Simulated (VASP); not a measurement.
# ZrPbO3 (P4/mmm) in VASP: a series of runs

The runs below take ZrPbO3 through single point, with r2SCAN.

All numbers are computed with VASP 6.6.1; they aren't measurements. Logs are shortened: lines on timing, memory, paths and dates and some standing lists are left out, and cuts for length are marked.

## (1) The cell of the first run

The structure is tetragonal, space group P4/mmm (No. 123). Conventional cell: a = 4.546 Å, b = 4.546 Å, c = 4.209 Å, α = 90.00°, β = 90.00°, γ = 90.00°. Within 2.8 Å of Zr (site symmetry 4/mmm) lie 6 O at 2.10 to 2.27 Å. Within 4.1 Å of Pb (site symmetry 4/mmm) lie 12 O at 3.10 to 3.21 Å and 8 Zr at 3.84 Å. Within 3.0 Å of O (site symmetry mmm) lie 2 Zr at 2.27 Å. Within 2.8 Å of O (site symmetry 4/mmm) lie 2 Zr at 2.10 Å.

## (2) Single point, r2SCAN (strain +0.080 along x and y, +0.000 along z)

POSCAR reads:

```
ZrPbO3
1.0
    4.5456476400      0.0000000000      0.0000000000
    0.0000000000      4.5456476400      0.0000000000
    0.0000000000      0.0000000000      4.2089330000
Zr Pb O
1 1 3
Direct
    0.0000000000      0.0000000000      0.0000000000
    0.5000000000      0.5000000000      0.5000000000
    0.5000000000      0.0000000000      0.0000000000
    0.0000000000      0.0000000000      0.5000000000
    0.0000000000      0.5000000000      0.0000000000
```

INCAR.step1 reads:

```
ALGO     = Normal         # electronic algorithm
EDIFF    = 1E-4           # SCF threshold, eV
ENCUT    = 520            # plane-wave cutoff, eV
GGA      = PE             # functional
ISMEAR   = 0              # smearing method
LASPH    = T              # aspherical terms in the spheres
LCHARG   = F              # write CHGCAR
LREAL    = F              # projectors in reciprocal space
LWAVE    = T              # write WAVECAR
NBANDS   = 30             # bands
NELM     = 60             # most SCF steps
PREC     = Accurate       # precision mode
SIGMA    = 0.05           # smearing width, eV
```

INCAR.step2 reads:

```
ALGO     = Normal         # electronic algorithm
EDIFF    = 1E-7           # SCF threshold, eV
ENCUT    = 520            # plane-wave cutoff, eV
ISIF     = 2              # what is computed and relaxed
ISMEAR   = 0              # smearing method
ISTART   = 1            
LASPH    = T              # aspherical terms in the spheres
LCHARG   = T              # write CHGCAR
LELF     = T              # ELF
LMIXTAU  = T            
LREAL    = F              # projectors in reciprocal space
LVHAR    = T            
LWAVE    = F              # write WAVECAR
METAGGA  = R2SCAN         # meta-GGA
NBANDS   = 30             # bands
NELM     = 60             # most SCF steps
PREC     = Accurate       # precision mode
SIGMA    = 0.05           # smearing width, eV
```

KPOINTS reads:

```
k-points
0
Gamma
  6 6 6
```

Potentials or basis: VASP PAW PBE potentials, release 64 (Zr_sv, Pb_d, O).

On the command line:

```bash
> cat potpaw_PBE.64/Zr_sv/POTCAR potpaw_PBE.64/Pb_d/POTCAR potpaw_PBE.64/O/POTCAR > POTCAR
> cp INCAR.step1 INCAR
> mpirun -np 1 vasp_std > vasp.out
> cp INCAR.step2 INCAR
> mpirun -np 1 vasp_std > vasp.out
```

OUTCAR:

```text
EDIFF = 1E-7
   ENCUT = 520
   ISIF = 2
   ISMEAR = 0
   ISTART = 1
   LASPH = T
   LREAL = F
   METAGGA = R2SCAN
   NELM = 60
   PREC = Accurate

 ion  position               nearest neighbor table
   1  0.000  0.000  0.000-   4 2.10   4 2.10   5 2.27   3 2.27   5 2.27   3 2.27   2 3.84   2 3.84
                             2 3.84   2 3.84   2 3.84   2 3.84   2 3.84   2 3.84
   2  0.500  0.500  0.500-   1 3.84   1 3.84   1 3.84   1 3.84   1 3.84   1 3.84   1 3.84   1 3.84

   3  0.500  0.000  0.000-   1 2.27   1 2.27
   4  0.000  0.000  0.500-   1 2.10   1 2.10
   5  0.000  0.500  0.000-   1 2.27   1 2.27

  LATTYP: Found a simple tetragonal cell.
 ALAT       =     4.5456476400
 C/A-ratio  =     0.9259259259

  Lattice vectors:

 A1 = (   4.5456476400,   0.0000000000,   0.0000000000)
 A2 = (   0.0000000000,   4.5456476400,   0.0000000000)
 A3 = (   0.0000000000,   0.0000000000,   4.2089330000)

Analysis of symmetry for initial positions (statically):
=====================================================================
 Subroutine PRICEL returns:
 Original cell was already a primitive cell.

 Routine SETGRP: Setting up the symmetry group for a
 simple tetragonal supercell.

 Subroutine GETGRP returns: Found 16 space group operations
 (whereof 16 operations were pure point group operations)
 out of a pool of 16 trial point group operations.

The static configuration has the point symmetry D_4h.

Analysis of symmetry for dynamics (positions and initial velocities):
=====================================================================
 Subroutine PRICEL returns:
 Original cell was already a primitive cell.

 Routine SETGRP: Setting up the symmetry group for a
 simple tetragonal supercell.

 Subroutine GETGRP returns: Found 16 space group operations
 (whereof 16 operations were pure point group operations)
 out of a pool of 16 trial point group operations.

The dynamic configuration has the point symmetry D_4h.

 Subroutine INISYM returns: Found 16 space group operations
 (whereof 16 operations are pure point group operations),
 and found     1 'primitive' translations

----------------------------------------------------------------------------------------

                                     Primitive cell

  volume of cell :      86.9688

  direct lattice vectors                    reciprocal lattice vectors
     4.545647640  0.000000000  0.000000000     0.219990655  0.000000000  0.000000000
     0.000000000  4.545647640  0.000000000     0.000000000  0.219990655  0.000000000
     0.000000000  0.000000000  4.208933000     0.000000000  0.000000000  0.237589907

  length of vectors
     4.545647640  4.545647640  4.208933000     0.219990655  0.219990655  0.237589907

  position of ions in fractional coordinates (direct lattice)
     0.000000000  0.000000000  0.000000000
     0.500000000  0.500000000  0.500000000
     0.500000000  0.000000000  0.000000000
     0.000000000  0.000000000  0.500000000
     0.000000000  0.500000000  0.000000000

  ion indices of the primitive-cell ions
   primitive index   ion index
                 1           1
                 2           2
                 3           3
                 4           4
                 5           5

----------------------------------------------------------------------------------------

 KPOINTS: k-points

Automatic generation of k-mesh.
 Grid dimensions read from file:
 generate k-points for:    6    6    6

 Generating k-lattice:

  Cartesian coordinates                     Fractional coordinates (reciprocal lattice)
     0.036665109  0.000000000  0.000000000     0.166666667  0.000000000  0.000000000
     0.000000000  0.036665109  0.000000000     0.000000000  0.166666667  0.000000000
     0.000000000  0.000000000  0.039598318     0.000000000  0.000000000  0.166666667

  Length of vectors
     0.036665109  0.036665109  0.039598318

  Shift w.r.t. Gamma in fractional coordinates (k-lattice)
     0.000000000  0.000000000  0.000000000

 Subroutine IBZKPT returns following result:
 ===========================================

 Found     40 irreducible k-points:

 Following reciprocal coordinates:
            Coordinates               Weight
  0.000000  0.000000  0.000000      1.000000
  0.166667  0.000000  0.000000      4.000000
  0.333333  0.000000  0.000000      4.000000
  0.500000  0.000000  0.000000      2.000000
  0.166667  0.166667  0.000000      4.000000
  0.333333  0.166667  0.000000      8.000000
[... 16 lines left out ...]
  0.333333  0.000000  0.333333      8.000000
  0.500000  0.000000  0.333333      4.000000
 [... further k-points ...]
   k-points           NKPTS =     40   k-points in BZ     NKDIM =     40   number of bands    NBANDS=     30
   number of dos      NEDOS =    301   number of ions     NIONS =      5
   total plane-waves  NPLWV =  41472
   dimension x,y,z NGX =    36 NGY =   36 NGZ =   32
   dimension x,y,z NGXF=    72 NGYF=   72 NGZF=   64
   ions per type =               1   1   3
   NGX,Y,Z   is equivalent  to a cutoff of  13.17, 13.17, 12.64 a.u.
   NGXF,Y,Z  is equivalent  to a cutoff of  26.33, 26.33, 25.28 a.u.
 SYSTEM =  unknown system
   PREC   = accura    normal or accurate (medium, high low for compatibility)
   ISTART =      1    job   : 0-new  1-cont  2-samecut
   ICHARG =      0    charge: 1-file 2-atom 10-const
   ISPIN  =      1    spin polarized calculation?
   LNONCOLLINEAR =      F non collinear calculations
   LSORBIT =      F    spin-orbit coupling
   LASPH  =      T    aspherical Exc in radial PAW
   ENCUT  =  520.0 eV  38.22 Ry    6.18 a.u.   8.45  8.45  7.83*2*pi/ulx,y,z
   NELM   =     60;   NELMIN=  2; NELMDL=  0     # of ELM steps
   EDIFF  = 0.1E-06   stopping-criterion for ELM
   LREAL  =      F    real-space projection
   EDIFFG = 0.1E-05   stopping-criterion for IOM
   NSW    =      0    number of steps for IOM
   IBRION =     -1    ionic relax: 0-MD 1-quasi-New 2-CG
   NFREE  =      0    steps in history (QN), initial steepest desc. (CG)
   ISIF   =      2    stress and relaxation
   ISYM   =      2    0-nonsym 1-usesym 2-fastsym
   POTIM  = 0.5000    time-step for ionic-motion
   TEBEG  =    0.0;   TEEND  =   0.0 temperature during run
   PSTRESS=    0.0 pullay stress
   NELECT =      44.0000    total number of electrons
   NUPDOWN=      -1.0000    fix difference up-down
   EMIN   =  10.00;   EMAX   =-10.00  energy-range for DOS
   EFERMI =   0.00;   METHOD = LEGACY
   ISMEAR =     0;   SIGMA  =   0.05  broadening in eV -4-tet -1-fermi 0-gaus
   EFERMI_NEDOS =   21; number of points for ismear=-14 and -15
   IALGO  =     38    algorithm
   IMIX   =      4    mixing-type and parameters
     AMIX     =   0.40;   BMIX     =  1.00
     AMIX_MAG =   1.60;   BMIX_MAG =  1.00
  volume/ion in A,a.u.               =      17.39       117.38
  Fermi-wavevector in a.u.,A,eV,Ry     =   1.304481  2.465112 23.152648  1.701672
  Thomas-Fermi vector in A             =   2.435414
   LORBIT       =      0    0 simple, 1 ext, 2 COOP (PROOUT), +10 PAW based schemes
   METAGGA = R2SCAN    functional components
   LHFCALC =     F    Hartree Fock is set to
   AEXX    =    0.0000 exact exchange contribution
   IVDW    =     0    specifies the selected vdW correction
   LEPSILON=     F    determine dielectric tensor
   LRPA    =     F    only Hartree local field effects (RPA)
 non-spin polarized calculation
 Gauss-broadening in eV      SIGMA  =   0.05
  energy-cutoff  :      520.00
  volume of cell :       86.97
 maximum number of plane-waves:      2358
 NGX is ok and might be reduce to    36
   NGX = 17   NGY = 17   NGZ = 15

 number of electron      44.0000005 magnetization

 Free energy of the ion-electron system (eV)
  ---------------------------------------------------
  ext. energy  EPLUGINS =         0.00000000
  ---------------------------------------------------
  free energy    TOTEN  =      -109.10072903 eV

  energy without entropy =     -109.10072903  energy(sigma->0) =     -109.10072903

 E-fermi :   3.7598     XC(G=0): -10.5598

 val. band max:        3.5339714287   @ k =   0.5000   0.0000   0.5000
 cond. band min:       5.4681115827   @ k =   0.0000   0.0000   0.5000
 fundamental gap:      1.9341401540
 Fermi energy:         3.7597814264

 k-point     1 :       0.0000    0.0000    0.0000
  band No.  band energies     occupation
      1     -46.1428      2.00000
      2     -23.4069      2.00000
      3     -23.3885      2.00000
      4     -23.3885      2.00000
      5     -13.8708      2.00000
      6     -13.5316      2.00000
[... 22 lines left out ...]
     29       9.3352      0.00000
     30       9.9653      0.00000

 k-point     2 :       0.1667    0.0000    0.0000
  band No.  band energies     occupation
      1     -46.1426      2.00000
      2     -23.4104      2.00000
      3     -23.4065      2.00000
      4     -23.3881      2.00000
      5     -13.8471      2.00000
      6     -13.5064      2.00000
[... 22 lines left out ...]
     29       9.6261      0.00000
     30      10.3738      0.00000

 k-point     3 :       0.3333    0.0000    0.0000
  band No.  band energies     occupation
      1     -46.1421      2.00000
      2     -23.4535      2.00000
      3     -23.4056      2.00000
      4     -23.3873      2.00000
      5     -13.8052      2.00000
      6     -13.4533      2.00000
[... 22 lines left out ...]
     29       9.7842      0.00000
     30      11.4058      0.00000

 k-point     4 :       0.5000    0.0000    0.0000
  band No.  band energies     occupation
      1     -46.1419      2.00000
      2     -23.4747      2.00000
      3     -23.4052      2.00000
      4     -23.3869      2.00000
      5     -13.7856      2.00000
      6     -13.4298      2.00000
[... 616 lines left out ...]
     29       9.7210      0.00000
     30      11.9081      0.00000

 k-point    23 :       0.3333    0.0000    0.3333
  band No.  band energies     occupation
      1     -46.1398      2.00000
      2     -23.5768      2.00000
      3     -23.4492      2.00000
      4     -23.3834      2.00000
      5     -13.5612      2.00000
      6     -13.3960      2.00000
[... 22 lines left out ...]
     29      10.0671      0.00000
     30      12.8986      0.00000

 k-point    24 :       0.5000    0.0000    0.3333
  band No.  band energies     occupation
      1     -46.1396      2.00000
      2     -23.5763      2.00000
      3     -23.4702      2.00000
      4     -23.3829      2.00000
      5     -13.5890      2.00000
      6     -13.3902      2.00000
[... 22 lines left out ...]
     29      10.0866      0.00000
     30      13.4519      0.00000

 [... further k-points ...]
[... 5 lines left out ...]
  --------------------------------------------------------------------------------------
  -------------------------------------------------------------------------------------
  Total      -12.5140660    -12.5140660     -8.0361899      0.0000000     -0.0000000      0.0000000
  in kB     -230.5395690   -230.5395690   -148.0461870      0.0000000     -0.0000000      0.0000000
  external PRESSURE =    -203.0417750 kB  Pullay stress =       0.0000000 kB

 VOLUME and BASIS-vectors are now :
 -----------------------------------------------------------------------------
  energy-cutoff  :      520.00
  volume of cell :       86.97
      direct lattice vectors                 reciprocal lattice vectors
     4.545647640  0.000000000  0.000000000     0.219990655  0.000000000  0.000000000
     0.000000000  4.545647640  0.000000000     0.000000000  0.219990655  0.000000000
     0.000000000  0.000000000  4.208933000     0.000000000  0.000000000  0.237589907

 POSITION                                       TOTAL-FORCE (eV/Angst)
 -----------------------------------------------------------------------------------
      0.00000      0.00000      0.00000         0.000000      0.000000      0.000000
      2.27282      2.27282      2.10447         0.000000      0.000000      0.000000
      2.27282      0.00000      0.00000         0.000000      0.000000      0.000000
      0.00000      0.00000      2.10447         0.000000      0.000000      0.000000
      0.00000      2.27282      0.00000         0.000000      0.000000      0.000000
 -----------------------------------------------------------------------------------
    total drift:                                0.000000      0.000000     -0.000000

  FREE ENERGIE OF THE ION-ELECTRON SYSTEM (eV)
  ---------------------------------------------------
  free  energy   TOTEN  =      -109.1007290278 eV

  energy  without entropy=     -109.1007290278  energy(sigma->0) =     -109.10072903
```

It took 5.4 min on 1 thread of Intel Xeon 6975P-C, shared host; peak memory 0.27 GiB.

What came out:

```
Free energy            : -109.1007 eV
Pressure               : -20.3 GPa
Band gap on the k mesh : 1.93 eV, indirect (least direct gap 2.22 eV)
```

Caveat: the cell differs from its parent crystal (strain +0.080 along x and y, +0.000 along z); the PAW data sets were made with another functional, which shifts forces and pressure a little; spin-orbit coupling is left out, which moves the levels of the heavy elements. A k mesh can miss the band edges.

[end of part 1 of 3]
